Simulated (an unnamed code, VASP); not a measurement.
# Cross-check of Ti2AlC between VASP and the unnamed code, part 2 of 2

One calculation is typed for both programs; each brings its own data sets. How far apart do they land? The cell is taken from a series of runs on this material, whose earlier steps may have relaxed, scaled, displaced or heated it; both programs get it as it stands.

VASP 6.6.1 and the unnamed code.

So far: The structure; VASP: relaxation of cell and atoms, PBE.

## (3) the unnamed code: relaxation of cell and atoms, PBE

Level of this step: the unnamed code beside VASP: Kohn-Sham DFT, plane waves, PBE (unnamed code).

The unnamed code runs on its default PAW (the set named soft_2) files.

The same cell, functional, mesh and smearing now go to the unnamed code, which takes its cutoff from its data sets.

input.yaml reads:

```yaml
crystal:
  lattice:
    - [3.0574483753, 0.0, 0.0]
    - [-1.5287241876, 2.6478279638, 0.0]
    - [0.0, 0.0, 13.68598019]
  atoms:
    - { symbol: Ti, position: [0.33333333, 0.66666667, 0.08401311] }
    - { symbol: Ti, position: [0.66666667, 0.33333333, 0.58401311] }
    - { symbol: Ti, position: [0.66666667, 0.33333333, 0.91598689] }
    - { symbol: Ti, position: [0.33333333, 0.66666667, 0.41598689] }
    - { symbol: Al, position: [0.33333333, 0.66666667, 0.75] }
    - { symbol: Al, position: [0.66666667, 0.33333333, 0.25] }
    - { symbol: C, position: [0.0, 0.0, 0.0] }
    - { symbol: C, position: [0.0, 0.0, 0.5] }
kpoints:
  mp_grid: { grid: [21, 21, 4] }
hamiltonian:
  xc: pbe
scf:
  occupations: { method: methfessel_paxton, width: 0.25 }
output:
  forces: true
  stress: true
  eigenvalues: true
relax:
  adjacent_minimum: "off"
  f_tol: 0.005
  max_steps: 60
  cell: { stress_tol: 0.03 }
```

Command:

```
$ dft run input.yaml --threads 4 --pin off --max-ram 16384MiB --backend cpu --events-out ev --progress --plain --runs-dir out
```

Numbers of over 12 decimals in the logs are rounded to 6 here.

What it wrote:

```text
Engine: dft, aarch64-unknown-linux-gnu
Pseudopotentials: kind: paw
Pseudopotential: Ti, paw, valence charge 12, recommended cutoff 420 eV (normal), Ti.paw
Pseudopotential: Al, paw, valence charge 3, recommended cutoff 420 eV (normal), Al.paw
Pseudopotential: C, paw, valence charge 4, recommended cutoff 420 eV (normal), C.paw
Functional definition: PBE
  parameter kappa = 0.804
  parameter beta = 0.066725
  exchange = pbe_x(kappa = kappa, mu = beta*pi^2/3)
  correlation = pbe_c(beta = beta)
Crystal: 8 atoms, lattice volume = 110.796 Å³
Basis set: ecut = 420 eV, 2157 PW (Γ), exchange–correlation on 48×48×192 points (8 copies of the dense FFT grid, shifted against one another)
Bands: 39, of which v1, the nominal top of the filled ones, is band 31 counted from 1 (30 counted from 0)
Symmetry: 24 space group operations
Space group: P63/mmc (ITA 194), of the structure as read, at distance tolerance 4.8e-5 Å
k-points: 144 of 1764
Non-local potential: Ti, projectors of the file, l = 0: 3, l = 1: 2, l = 2: 3, l = 3: 1
Non-local potential: Al, projectors of the file, l = 0: 2, l = 1: 2, l = 2: 1
Non-local potential: C, projectors of the file, l = 0: 2, l = 1: 2, l = 2: 1
PAW form: soft (Blöchl's): semilocal exchange-correlation on the pseudo side does not see the compensation charge
PAW one-centre angular grid: Ti, 590 points (default); XC on 64 Gauss nodes
PAW one-centre angular grid: Al, 110 points (default); XC on 64 Gauss nodes
PAW one-centre angular grid: C, 110 points (default); XC on 64 Gauss nodes
Initial density: superposition of atomic densities (neutral atoms: chi_scale 0, normalization atom), corrected by the library's trained network
Initial wavefunctions: pseudopotential atomic-orbital guess
Functional: x = pbe(κ = 0.804, μ = 0.219515), c = pbe(β = 0.066725)
SCF iter   1: F=—  HF=-11581.278014 eV  |F-HF|=—  |Δ(HF+E_count)|=         —  Δρ=4.17e-3  dr2=2.52e-2  ethr=1.77e-3  ⟨swp⟩=5.5  Hψ=22338  notcnv=0
preconditioner: auto → Kerker (q_TF=auto, 2.477 Å⁻¹)  [metal: Δε(μ)=0.005 eV  Ē_g=5.417 eV  σ=0.250 eV  W_gap=0.02  n_scr=28 (ndim 8)  ℏωp=19.3 eV  f_vac=0.000  D(μ)=2.71/eV (n_scr^D=8)]
SCF iter   2: F=—  HF=-11581.273355 eV  |F-HF|=—  |Δ(HF+E_count)|=   4.66e-3  S|Δr|=    0.00e0  Δρ=1.66e-3  dr2=5.34e-3  ethr=4.07e-5  ⟨swp⟩=2.1  Hψ=7828  notcnv=0
SCF iter   3: F=—  HF=-11581.272593 eV  |F-HF|=—  |Δ(HF+E_count)|=   7.62e-4  S|Δr|=    0.00e0  Δρ=5.91e-4  dr2=1.01e-3  ethr=8.61e-6  ⟨swp⟩=1.9  Hψ=5966  notcnv=0
SCF iter   4: F=—  HF=-11581.272442 eV  |F-HF|=—  |Δ(HF+E_count)|=   1.51e-4  S|Δr|=    0.00e0  Δρ=1.27e-4  dr2=3.41e-5  ethr=1.62e-6  ⟨swp⟩=2.0  Hψ=6682  notcnv=0
SCF iter   5: F=—  HF=-11581.272384 eV  |F-HF|=—  |Δ(HF+E_count)|=   5.78e-5  S|Δr|=    0.00e0  Δρ=2.91e-5  dr2=1.01e-6  ethr=5.49e-8  ⟨swp⟩=2.0  Hψ=7246  notcnv=0
SCF iter   6: F=-11581.272384 eV  HF=-11581.272384 eV  |F-HF|=5.88e-9  |Δ(HF+E_count)|=   5.33e-8  S|Δr|=    0.00e0  Δρ=6.46e-6  dr2=3.49e-8  ethr=1.61e-10  ⟨swp⟩=9.3  Hψ=23004  notcnv=0
SCF 1 converged in 6 iterations: F = -11581.272384 eV  dr2 = 3.49e-8
  greatest PAW one-centre occupation: 0.999 electrons in one spin orbital (limit 2), on the Ti atom at site 2 (counted from 0), in its partial waves of l = 0
relax step   1: F+E_penalty+E_count = -11581.27238413 eV  Δ(F+E_penalty+E_count) = +0.000e0 eV  max|allowed force component| = 1.263e-1 eV/Å  Δτ_max = 0.0000 Å  P = +1.071 GPa  Ω = 110.796 Å³  (6 SCF iters, dr2 threshold 1.00e-7 eV, accepted)
[...]
relax step   5: F+E_penalty+E_count = -11581.27848373 eV  Δ(F+E_penalty+E_count) = -8.334e-4 eV  max|allowed force component| = 1.411e-3 eV/Å  Δτ_max = 0.0000 Å  P = +0.021 GPa  Ω = 111.880 Å³  stress off target by 3.15e-2 GPa  SCF on the basis re-selected at this cell (its energy is not comparable with the rows above)  (5 SCF iters)
[...]
relax step   6: F+E_penalty+E_count = -11581.27847115 eV  Δ(F+E_penalty+E_count) = +1.258e-5 eV  max|allowed force component| = 1.327e-3 eV/Å  Δτ_max = 0.0000 Å  P = -0.008 GPa  Ω = 111.898 Å³  energy of the carried Pulay correction = -1.349e-5 eV  (5 SCF iters, dr2 threshold 2.49e-9 eV, accepted)
[...]
relax step   7: F+E_penalty+E_count = -11581.27847846 eV  Δ(F+E_penalty+E_count) = -7.306e-6 eV  max|allowed force component| = 1.328e-3 eV/Å  Δτ_max = 0.0000 Å  P = -0.008 GPa  Ω = 111.898 Å³  stress off target by 1.24e-2 GPa  SCF on the basis re-selected at this cell (its energy is not comparable with the rows above)  (5 SCF iters)
basis re-selected at this cell: Δ(F+E_penalty+E_count) = -7.306e-6 eV, ΔP = +0.000 GPa vs the last step (what re-selecting the basis moved, of the pressure what is left beyond the Pulay correction that the steps carried, after the strain that the cell walked since its last selection, with what the two solves' SCF thresholds leave and, on support functions, any second-order correction that the steps lacked; it is no m [...]
SCF converged after 5 iterations
Stability not checked: this state was not tested for a lower state beside it, because cold or Methfessel-Paxton smearing, or corrected tetrahedra, fill the levels in a way that the test cannot read (fill_not_monotonic; see scf.lower_state_search)
Free energy (F): -11581.278478 eV
Harris-Foulkes:  -11581.278478 eV  (|F-HF|=1.82e-12)
Internal energy: -11581.285660 eV  (E = F + TS)
E sigma→0 (E₀):  -11581.280274 eV
Entropy (-TS):   0.007181 eV (0.898 meV/atom)
Fermi energy:    11.419625 eV
--- Per-component energies (eV) ---
  E_band       = -640.763313
  E_kinetic    = 1315.656555
  E_local      = -5583.925488  (includes V_loc(G=0)·N_el)
  E_nonlocal   = 100.455540
  E_hartree    = 2448.597945
  E_xc         = -569.513102
  E_vxc        = -670.375840  (∫ρ·V_xc dr)
  E_paw        = -5320.693786  (= ΣΔE_a)
  E_vpaw       = -699.770363  (= ΣTr[D̂ρ^β])
  E_aug_tail   = 0.000529  (compensation charges beyond the density's cutoff)
  E_ewald      = -3971.863852
  E_smearing   = 0.007181  (= −TS)
  E_closure    = -0.000000  (closes the sum)
  Σ components = -11581.278478   (vs F -11581.278478, Δ=0.00e0)
--- Forces (eV/Å), atoms counted from 1 ---
  atom   1  Ti     0.00000000    -0.00000000    -0.00132773
  atom   2  Ti     0.00000000     0.00000000    -0.00132773
  atom   3  Ti     0.00000000     0.00000000     0.00132773
  atom   4  Ti    -0.00000000    -0.00000000     0.00132773
  atom   5  Al    -0.00000000    -0.00000000    -0.00000000
  atom   6  Al     0.00000000     0.00000000     0.00000000
  atom   7  C     -0.00000000    -0.00000000     0.00000000
  atom   8  C     -0.00000000    -0.00000000     0.00000000
  max |Σ_I F_I| component: 2.08e-17 eV/Å
--- Stress (GPa, compression-positive) ---
       -0.005747       0.000000      -0.000000
        0.000000      -0.005747       0.000000
       -0.000000       0.000000      -0.012429
  P = ⅓ Tr σ = -0.0080 GPa (-0.080 kbar)
--- Band table (eV; the first three rows and the last of 144) ---
  k-point 0: bands = [... 27 lower, 10.0611, 11.8256, 12.1294, 12.3114, 12.3114, 12.3304, 12.3304, 13.2071, ... 4 higher]
  k-point 1: bands = [... 27 lower, 9.9298, 11.8840, 12.0951, 12.3142, 12.3142, 12.3276, 12.3276, 13.2133, ... 4 higher]
  k-point 2: bands = [... 27 lower, 9.6180, 12.0009, 12.0009, 12.3208, 12.3208, 12.3208, 12.3208, 13.2289, ... 4 higher]
  k-point 143: bands = [... 27 lower, 9.8952, 10.2076, 10.2076, 10.7176, 10.7176, 11.7818, 11.7818, 13.1515, ... 4 higher]
--- Relaxed structure (5 steps of the walk, 5 accepted, 2 SCFs on fresh bases) ---
  F+E_penalty+E_count = -11581.27847846 eV   max|allowed force component| = 1.328e-3 eV/Å   (the final SCF, on the basis selected at the relaxed cell)
  cell:  # Å, volume = 111.8982 Å³
    - [3.066494, -2.895291401122726e-11, 0.0]
    - [-1.533247, 2.655662, 0.0]
    - [0.0, 0.0, 13.740676]
  atoms:
    - { symbol: Ti, position: [0.333333, 0.666667, 0.083292] }
    - { symbol: Ti, position: [0.666667, 0.333333, 0.583292] }
    - { symbol: Ti, position: [0.666667, 0.333333, 0.916708] }
    - { symbol: Ti, position: [0.333333, 0.666667, 0.416708] }
    - { symbol: Al, position: [0.333333, 0.666667, 0.75] }
    - { symbol: Al, position: [0.666667, 0.333333, 0.250000] }
    - { symbol: C, position: [0, 0, 0] }
    - { symbol: C, position: [0, 0, 0.500000] }
```

Run time: 71 s. Hardware: 4 threads of Arm Neoverse V1, shared host; peak memory 0.81 GiB.

## (4) Side by side

Known differences besides the potentials themselves: the cutoff is 420 eV in the unnamed code and 600 eV in VASP; the unnamed code adds a Pulay correction to the stress that steers its cell, VASP none. Total energies have different zeros and are not compared.

Compared:

| quantity | unnamed code | VASP | difference |
| --- | --- | --- | --- |
| volume (Å³) | 111.90 | 111.88 | +0.02 % |
| edge a after relaxation, in the typed setting (Å) | 3.067 | 3.067 | -0.01 % |
| edge c after relaxation, in the typed setting (Å) | 13.741 | 13.735 | +0.04 % |

## (5) What came out

| Quantity | Value |
| --- | --- |
| difference in edge c after relaxation, in the typed setting (relaxation of cell and atoms, PBE) | 0.041 % |

In words: The difference in edge c after relaxation, in the typed setting is 0.041 % (relaxation of cell and atoms, PBE), within the 1.2 % picked in this series as the mark of a large difference, as far as the stopping tolerances let one tell. How closely two codes agree says nothing of how well the functional describes the real material.

[Lines on the potential files, build, host, timing and source positions are cut from VASP's logs without a mark.]

[Logs are printed without paths, hosts, clocks, repeated set-up lines and the standing remarks that a program may print on its own settings, such as how far it seeks lower states.]

[Hosts, paths, dates, database ids (printed as entryN), source tags and the programs' standing remarks are cut or masked in the printed files.]

[VASP runs that did not converge can be left out without a line of their own.]
